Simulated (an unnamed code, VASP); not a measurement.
# Cross-check of GeSe between VASP and the unnamed code

Wanted: the spread between two codes on one cell, functional and k mesh. The structure shown is the end of the unnamed-code relaxation below.

Main program and level: unnamed code; plane waves, with VASP 6.6.1 beside it; PBEsol with D3(BJ).

### 1. Set-up

It takes space group Pnma (No. 62, orthorhombic). Conventional cell: a = 10.471 Å, b = 3.817 Å, c = 4.124 Å, α = 90.00°, β = 90.00°, γ = 90.00°. Ge has 6 Se at 2.56 to 3.16 Å and 2 Ge at 3.18 Å nearest. Nearest to Se lie 6 Ge at 2.56 to 3.16 Å. Farther neighbours and most contacts between anions are not listed.

Coordinates:

```cif
data_structure
_symmetry_space_group_name_H-M 'P 1'
_symmetry_Int_Tables_number 1
_cell_length_a 10.4712
_cell_length_b 3.8168
_cell_length_c 4.1242
_cell_angle_alpha 90.000
_cell_angle_beta 90.000
_cell_angle_gamma 90.000
_cell_volume 164.83
loop_
_atom_site_label
_atom_site_type_symbol
_atom_site_fract_x
_atom_site_fract_y
_atom_site_fract_z
_atom_site_occupancy
Ge1 Ge 0.11530 0.75000 0.90368 1
Ge2 Ge 0.61530 0.75000 0.59632 1
Ge3 Ge 0.38470 0.25000 0.40368 1
Ge4 Ge 0.88470 0.25000 0.09632 1
Se5 Se 0.85714 0.75000 0.50840 1
Se6 Se 0.35714 0.75000 0.99160 1
Se7 Se 0.64286 0.25000 0.00840 1
Se8 Se 0.14286 0.25000 0.49160 1
```

### 2. The unnamed code: relaxation, PBEsol with D3(BJ)

The unnamed code runs on its PAW soft_1 files.

This run makes the geometry at which the two programs are then compared.

Contents of input.yaml:

```yaml
crystal:
  lattice:
    - [10.5492657574, 0.0, 0.0]
    - [0.0, 3.8600270662, 0.0]
    - [0.0, 0.0, 4.0478246519]
  atoms:
    - { symbol: Ge, position: [0.1126700561, 0.75, 0.9273388905] }
    - { symbol: Ge, position: [0.6126700561, 0.75, 0.5726611095] }
    - { symbol: Ge, position: [0.3873299439, 0.25, 0.4273388905] }
    - { symbol: Ge, position: [0.8873299439, 0.25, 0.0726611095] }
    - { symbol: Se, position: [0.8589718059, 0.75, 0.5106363777] }
    - { symbol: Se, position: [0.3589718059, 0.75, -0.0106363777] }
    - { symbol: Se, position: [0.6410281941, 0.25, 1.0106363777] }
    - { symbol: Se, position: [0.1410281941, 0.25, 0.4893636223] }
kpoints:
  mp_grid: { grid: [4, 8, 8] }
hamiltonian:
  xc: pbesol
  dispersion: d3bj
  pseudopotentials: { kind: paw, paw: { folder: soft_1 }, xc_functional: pbe }
scf:
  occupations: { method: gaussian, width: 0.01 }
output:
  forces: true
  stress: true
  eigenvalues: true
relax:
  adjacent_minimum: "off"
  f_tol: 0.001
  max_steps: 60
  cell: { stress_tol: 0.01, fix: [volume] }
```

Run with:

```sh
dft run input.yaml --threads 4 --pin off --max-ram 16384MiB --backend cpu --events-out ev --progress --plain --runs-dir out
```

Numbers of over 12 decimals in the logs are rounded to 6 here.

What it wrote:

```text
Engine: dft, x86_64-unknown-linux-gnu
Pseudopotentials: kind: paw
Pseudopotential: Ge, paw, valence charge 14, recommended cutoff 420 eV (normal), soft_1/Ge.paw
Pseudopotential: Se, paw, valence charge 16, recommended cutoff 420 eV (normal), soft_1/Se.paw
Functional definition: PBEsol
  exchange = pbesol_x
  correlation = pbesol_c
Crystal: 8 atoms, lattice volume = 164.829 Å³
Basis set: ecut = 420 eV, 3207 PW (Γ), exchange–correlation on 144×54×60 points (8 copies of the dense FFT grid, shifted against one another)
Bands: 72, of which v1, the nominal top of the filled ones, is band 60 counted from 1 (59 counted from 0)
Symmetry: 8 space group operations
Space group: Pnma (ITA 62), of the structure as read, at distance tolerance 5.5e-5 Å
k-points: 75 of 256
Non-local potential: Ge, projectors of the file, l = 0: 2, l = 1: 2, l = 2: 3, l = 3: 1
Non-local potential: Se, projectors of the file, l = 0: 2, l = 1: 2, l = 2: 3, l = 3: 1
PAW form: soft (Blöchl's): semilocal exchange-correlation on the pseudo side does not see the compensation charge
PAW frozen core: Ge, regenerated for the run's functional, and the local potential with it (the file was generated under x = pbe(κ = 0.804, μ = 0.219515), c = pbe(β = 0.066725))
PAW frozen core: Se, regenerated for the run's functional, and the local potential with it (the file was generated under x = pbe(κ = 0.804, μ = 0.219515), c = pbe(β = 0.066725))
PAW one-centre angular grid: Ge, 590 points (default); XC on 64 Gauss nodes
PAW one-centre angular grid: Se, 590 points (default); XC on 64 Gauss nodes
Initial density: superposition of atomic densities (chi_scale 0.1, normalization cell, long waves kept (reshape's long-wave potential 0.02 eV rms))
Initial wavefunctions: pseudopotential atomic-orbital guess
Functional: x = pbesol(κ = 0.804, μ = 0.123457), c = pbesol(β = 0.046)
SCF iter   1: F=—  HF=-38716.186074 eV  |F-HF|=—  |Δ(HF+E_count)|=         —  Δρ=3.62e-2  dr2=3.14e0  ethr=3.10e-3  ⟨swp⟩=6.2  Hψ=17751  notcnv=0
preconditioner: auto → Resta (q_TF=auto, 2.588 Å⁻¹)  ε∞=4.8  [insulator: Δε(μ)=0.014 eV  Ē_g=9.334 eV  σ=0.010 eV  W_gap=0.61  n_scr=56 (ndim 8)  ℏωp=18.3 eV  f_vac=0.000  D(μ)=2.18/eV (n_scr^D=4)  ε∞_Penn≈4.8]
SCF iter   2: F=—  HF=-38715.492935 eV  |F-HF|=—  |Δ(HF+E_count)|=   6.93e-1  Δρ=1.87e-2  dr2=8.95e-1  ethr=2.62e-3  ⟨swp⟩=2.0  Hψ=6691  notcnv=0  defer=432
SCF iter   3: F=—  HF=-38715.235318 eV  |F-HF|=—  |Δ(HF+E_count)|=   2.58e-1  Δρ=4.17e-3  dr2=4.17e-2  ethr=7.46e-4  ⟨swp⟩=3.2  Hψ=8536  notcnv=0  defer=432
SCF iter   4: F=—  HF=-38715.202693 eV  |F-HF|=—  |Δ(HF+E_count)|=   3.26e-2  Δρ=1.54e-3  dr2=4.18e-3  ethr=3.48e-5  ⟨swp⟩=3.0  Hψ=9133  notcnv=0  defer=432
SCF iter   5: F=—  HF=-38715.203336 eV  |F-HF|=—  |Δ(HF+E_count)|=   6.43e-4  Δρ=3.47e-4  dr2=2.13e-4  ethr=3.48e-6  ⟨swp⟩=3.0  Hψ=9951  notcnv=0  defer=432
SCF iter   6: F=—  HF=-38715.203256 eV  |F-HF|=—  |Δ(HF+E_count)|=   7.93e-5  Δρ=1.41e-4  dr2=2.97e-5  ethr=1.78e-7  ⟨swp⟩=2.0  Hψ=9472  notcnv=0  defer=432
SCF iter   7: F=—  HF=-38715.203260 eV  |F-HF|=—  |Δ(HF+E_count)|=   3.48e-6  Δρ=3.71e-5  dr2=2.55e-6  ethr=2.48e-8  ⟨swp⟩=2.0  Hψ=9696  notcnv=0  defer=432
SCF iter   8: F=-38715.203261 eV  HF=-38715.203261 eV  |F-HF|=2.17e-8  |Δ(HF+E_count)|=   1.00e-6  Δρ=7.29e-6  dr2=8.91e-8  ethr=8.33e-11  ⟨swp⟩=8.3  Hψ=26395  notcnv=0
SCF 1 converged in 8 iterations: F = -38715.203261 eV  dr2 = 8.91e-8
  greatest PAW one-centre occupation: 1.000 electrons in one spin orbital (limit 2), on the Se atom at site 7 (counted from 0), in its partial waves of l = 2
relax step   1: F+E_penalty+E_count = -38715.20326100 eV  Δ(F+E_penalty+E_count) = +0.000e0 eV  max|allowed force component| = 3.630e-1 eV/Å  Δτ_max = 0.0000 Å  P = -1.601 GPa  Ω = 164.829 Å³  fix = [volume]  reactions: volume -1.601 GPa  (8 SCF iters, dr2 threshold 1.00e-7 eV, accepted)
Basis set: ecut = 420 eV, 3219 PW (Γ), exchange–correlation on 144×54×60 points (8 copies of the dense FFT grid, shifted against one another)
Initial density: handed on by an earlier stage of this run
Initial wavefunctions: those handed on with the density
iter 1 solved again at ethr=8.32e-5 eV; its pass at ethr=3.10e-3 eV (dr2=9.99e-2 eV) is discarded
SCF iter   1: F=—  HF=-38715.267032 eV  |F-HF|=—  |Δ(HF+E_count)|=         —  Δρ=1.16e-2  dr2=1.00e-1  ethr=8.32e-5  ⟨swp⟩=2.3  Hψ=21686  notcnv=0
preconditioner: auto → Resta (q_TF=auto, 2.588 Å⁻¹)  ε∞=2.8  [insulator: Δε(μ)=0.060 eV  Ē_g=19.043 eV  σ=0.010 eV  W_gap=0.75  n_scr=56 (ndim 8)  ℏωp=25.9 eV  f_vac=0.000  D(μ)=1.40/eV (n_scr^D=4)  ε∞_Penn≈2.8]
[...]
preconditioner: auto → Resta (q_TF=auto, 2.588 Å⁻¹)  ε∞=2.9  [insulator: Δε(μ)=0.088 eV  Ē_g=18.932 eV  σ=0.010 eV  W_gap=1.00  n_scr=56 (ndim 8)  ℏωp=25.9 eV  f_vac=0.000  D(μ)=0.00/eV (n_scr^D=0)  ε∞_Penn≈2.9]
[...]
SCF iter   5: F=—  HF=-38715.294043 eV  |F-HF|=—  |Δ(HF+E_count)|=    0.00e0  Δρ=9.39e-8  dr2=9.00e-12  ethr=1.00e-12  ⟨swp⟩=1.0  Hψ=5400  notcnv=0
iter 6 did not close the SCF: its close was put off for the readings that it lacked (scf_convergence_deferred on its scf_iter line)
SCF iter   6: F=-38715.294043 eV  HF=-38715.294043 eV  |F-HF|=7.28e-12  |Δ(HF+E_count)|=  1.46e-11  Δρ=2.60e-8  dr2=1.12e-12  ethr=1.00e-12  ⟨swp⟩=1.0  Hψ=5400  notcnv=0
iter 7 did not close the SCF: its close was put off for the readings that it lacked (scf_convergence_deferred on its scf_iter line)
SCF iter   7: F=-38715.294043 eV  HF=-38715.294043 eV  |F-HF|=1.46e-11  |Δ(HF+E_count)|=  7.28e-12  Δρ=7.62e-9  dr2=7.76e-14  ethr=1.00e-12  ⟨swp⟩=1.0  Hψ=5400  notcnv=0
iter 8 did not close the SCF: its close was put off for the readings that it lacked (scf_convergence_deferred on its scf_iter line)
SCF iter   8: F=-38715.294043 eV  HF=-38715.294043 eV  |F-HF|=0.00e0  |Δ(HF+E_count)|=    0.00e0  Δρ=2.17e-9  dr2=7.59e-15  ethr=1.00e-12  ⟨swp⟩=1.0  Hψ=5400  notcnv=0
iter 9 did not close the SCF: its close was put off for the readings that it lacked (scf_convergence_deferred on its scf_iter line)
SCF iter   9: F=-38715.294043 eV  HF=-38715.294043 eV  |F-HF|=7.28e-12  |Δ(HF+E_count)|=  7.28e-12  Δρ=4.64e-10  dr2=3.76e-16  ethr=1.00e-12  ⟨swp⟩=1.0  Hψ=5400  notcnv=0
SCF iter  10: F=-38715.294043 eV  HF=-38715.294043 eV  |F-HF|=1.46e-11  |Δ(HF+E_count)|=  1.46e-11  Δρ=7.08e-11  dr2=7.81e-18  ethr=1.00e-12  ⟨swp⟩=1.9  Hψ=11798  notcnv=0
SCF 9 converged in 10 iterations: F = -38715.294043 eV  dr2 = 7.81e-18
relax step   9: F+E_penalty+E_count = -38715.29404336 eV  Δ(F+E_penalty+E_count) = -1.792e-6 eV  max|allowed force component| = 6.722e-4 eV/Å  Δτ_max = 0.0000 Å  P = +0.394 GPa  Ω = 164.829 Å³  fix = [volume]  reactions: volume +0.394 GPa  stress off target by 2.69e-3 GPa on what of the cell is left free  SCF on the basis re-selected at this cell (its energy is not comparable with the rows above)  (10 SCF iters)
basis re-selected at this cell: Δ(F+E_penalty+E_count) = -1.792e-6 eV, ΔP = +0.003 GPa vs the last step (what re-selecting the basis moved, of the pressure what is left beyond the Pulay correction that the steps carried, after the strain that the cell walked since its last selection, with what the two solves' SCF thresholds leave and, on support functions, any second-order correction that the steps lacked; it is no m [...]
SCF converged after 10 iterations
Free energy (F): -38715.294043 eV
Harris-Foulkes:  -38715.294043 eV  (|F-HF|=1.46e-11)
Internal energy: -38715.294043 eV  (E = F + TS)
E sigma→0 (E₀):  -38715.294043 eV
Fermi energy:    10.094094 eV
--- Per-component energies (eV) ---
  E_band       = -1951.445326
  E_kinetic    = 813.933329
  E_local      = -17742.641991  (includes V_loc(G=0)·N_el)
  E_nonlocal   = -551.648548
  E_hartree    = 9018.941369
  E_xc         = -627.574249
  E_vxc        = -627.294615  (∫ρ·V_xc dr)
  E_paw        = -16211.361820  (= ΣΔE_a)
  E_vpaw       = -1881.674711  (= ΣTr[D̂ρ^β])
  E_aug_tail   = -0.001528  (compensation charges beyond the density's cutoff)
  E_ewald      = -13419.999219
  E_disp       = -2.646945  (pairwise vdW)
  E_core_change = 7.705558  (= ΣΔE_core)
  E_smearing   = -0.000000  (= −TS)
  E_closure    = -0.000000  (closes the sum)
  Σ components = -38715.294043   (vs F -38715.294043, Δ=0.00e0)
--- Forces (eV/Å), atoms counted from 1 ---
  atom   1  Ge    -0.00067224    -0.00000000    -0.00012490
  atom   2  Ge    -0.00067224     0.00000000     0.00012490
  atom   3  Ge     0.00067224    -0.00000000    -0.00012490
  atom   4  Ge     0.00067224     0.00000000     0.00012490
  atom   5  Se     0.00002764    -0.00000000     0.00029286
  atom   6  Se     0.00002764     0.00000000    -0.00029286
  atom   7  Se    -0.00002764    -0.00000000     0.00029286
  atom   8  Se    -0.00002764     0.00000000    -0.00029286
  max |Σ_I F_I| component: 6.78e-21 eV/Å
--- Stress (GPa, compression-positive) ---
        0.392907       0.000000       0.000000
        0.000000       0.396467       0.000000
        0.000000       0.000000       0.391949
  P = ⅓ Tr σ = 0.3938 GPa (3.938 kbar)
--- Band table (eV; the first three rows and the last of 75) ---
  k-point 0: bands = [... 56 lower, 8.3555, 8.5630, 8.9766, 9.5003, 10.1377, 12.7052, 12.7438, 12.7495, ... 8 higher]
  k-point 1: bands = [... 56 lower, 8.3912, 8.7663, 8.9136, 9.5316, 10.1393, 12.3272, 12.7643, 12.8850, ... 8 higher]
  k-point 2: bands = [... 56 lower, 8.4342, 8.7043, 9.4519, 9.6369, 10.4461, 11.3879, 11.8830, 11.9920, ... 8 higher]
  k-point 74: bands = [... 56 lower, 8.2083, 8.2083, 8.2083, 8.2083, 12.1766, 12.1766, 12.1766, 12.1766, ... 8 higher]
--- Relaxed structure (8 steps of the walk, 8 accepted, 1 SCFs on fresh bases) ---
  F+E_penalty+E_count = -38715.29404336 eV   max|allowed force component| = 6.722e-4 eV/Å   (the final SCF, on the basis selected at the relaxed cell)
  cell:  # Å, volume = 164.8292 Å³
    - [10.471195, 0, 0]
    - [0, 3.816812, 1.6047825734025446e-18]
    - [0, 1.682858267611373e-18, 4.124177]
  atoms:
    - { symbol: Ge, position: [0.115303, 0.750000, 0.903676] }
    - { symbol: Ge, position: [0.615303, 0.750000, 0.596324] }
    - { symbol: Ge, position: [0.384697, 0.250000, 0.403676] }
    - { symbol: Ge, position: [0.884697, 0.250000, 0.096324] }
    - { symbol: Se, position: [0.857137, 0.750000, 0.508398] }
    - { symbol: Se, position: [0.357137, 0.750000, -0.00839834] }
    - { symbol: Se, position: [0.642863, 0.250000, 1.008398] }
    - { symbol: Se, position: [0.142863, 0.250000, 0.491602] }
```

Elapsed: 1.7 min, on 4 threads of Intel Xeon Platinum 8488C (Sapphire Rapids), shared host; peak memory 1.1 GiB.

In the SCF lines HF is the Harris–Foulkes energy and dr2 the Hartree energy of the density residual, in eV; the loop may stop once dr2 is under the threshold and the program's other checks hold. Hψ counts applications of the Hamiltonian.

(Continued in part 2 of 2.)

[Lines on the potential files, build, host, timing and source positions are cut from VASP's logs without a mark.]

[Logs are printed without paths, hosts, clocks, repeated set-up lines and the standing remarks that a program may print on its own settings, such as how far it seeks lower states.]

[Hosts, paths, dates, database ids (printed as entryN), source tags and the programs' standing remarks are cut or masked in the printed files.]

[VASP runs that did not converge can be left out without a line of their own.]
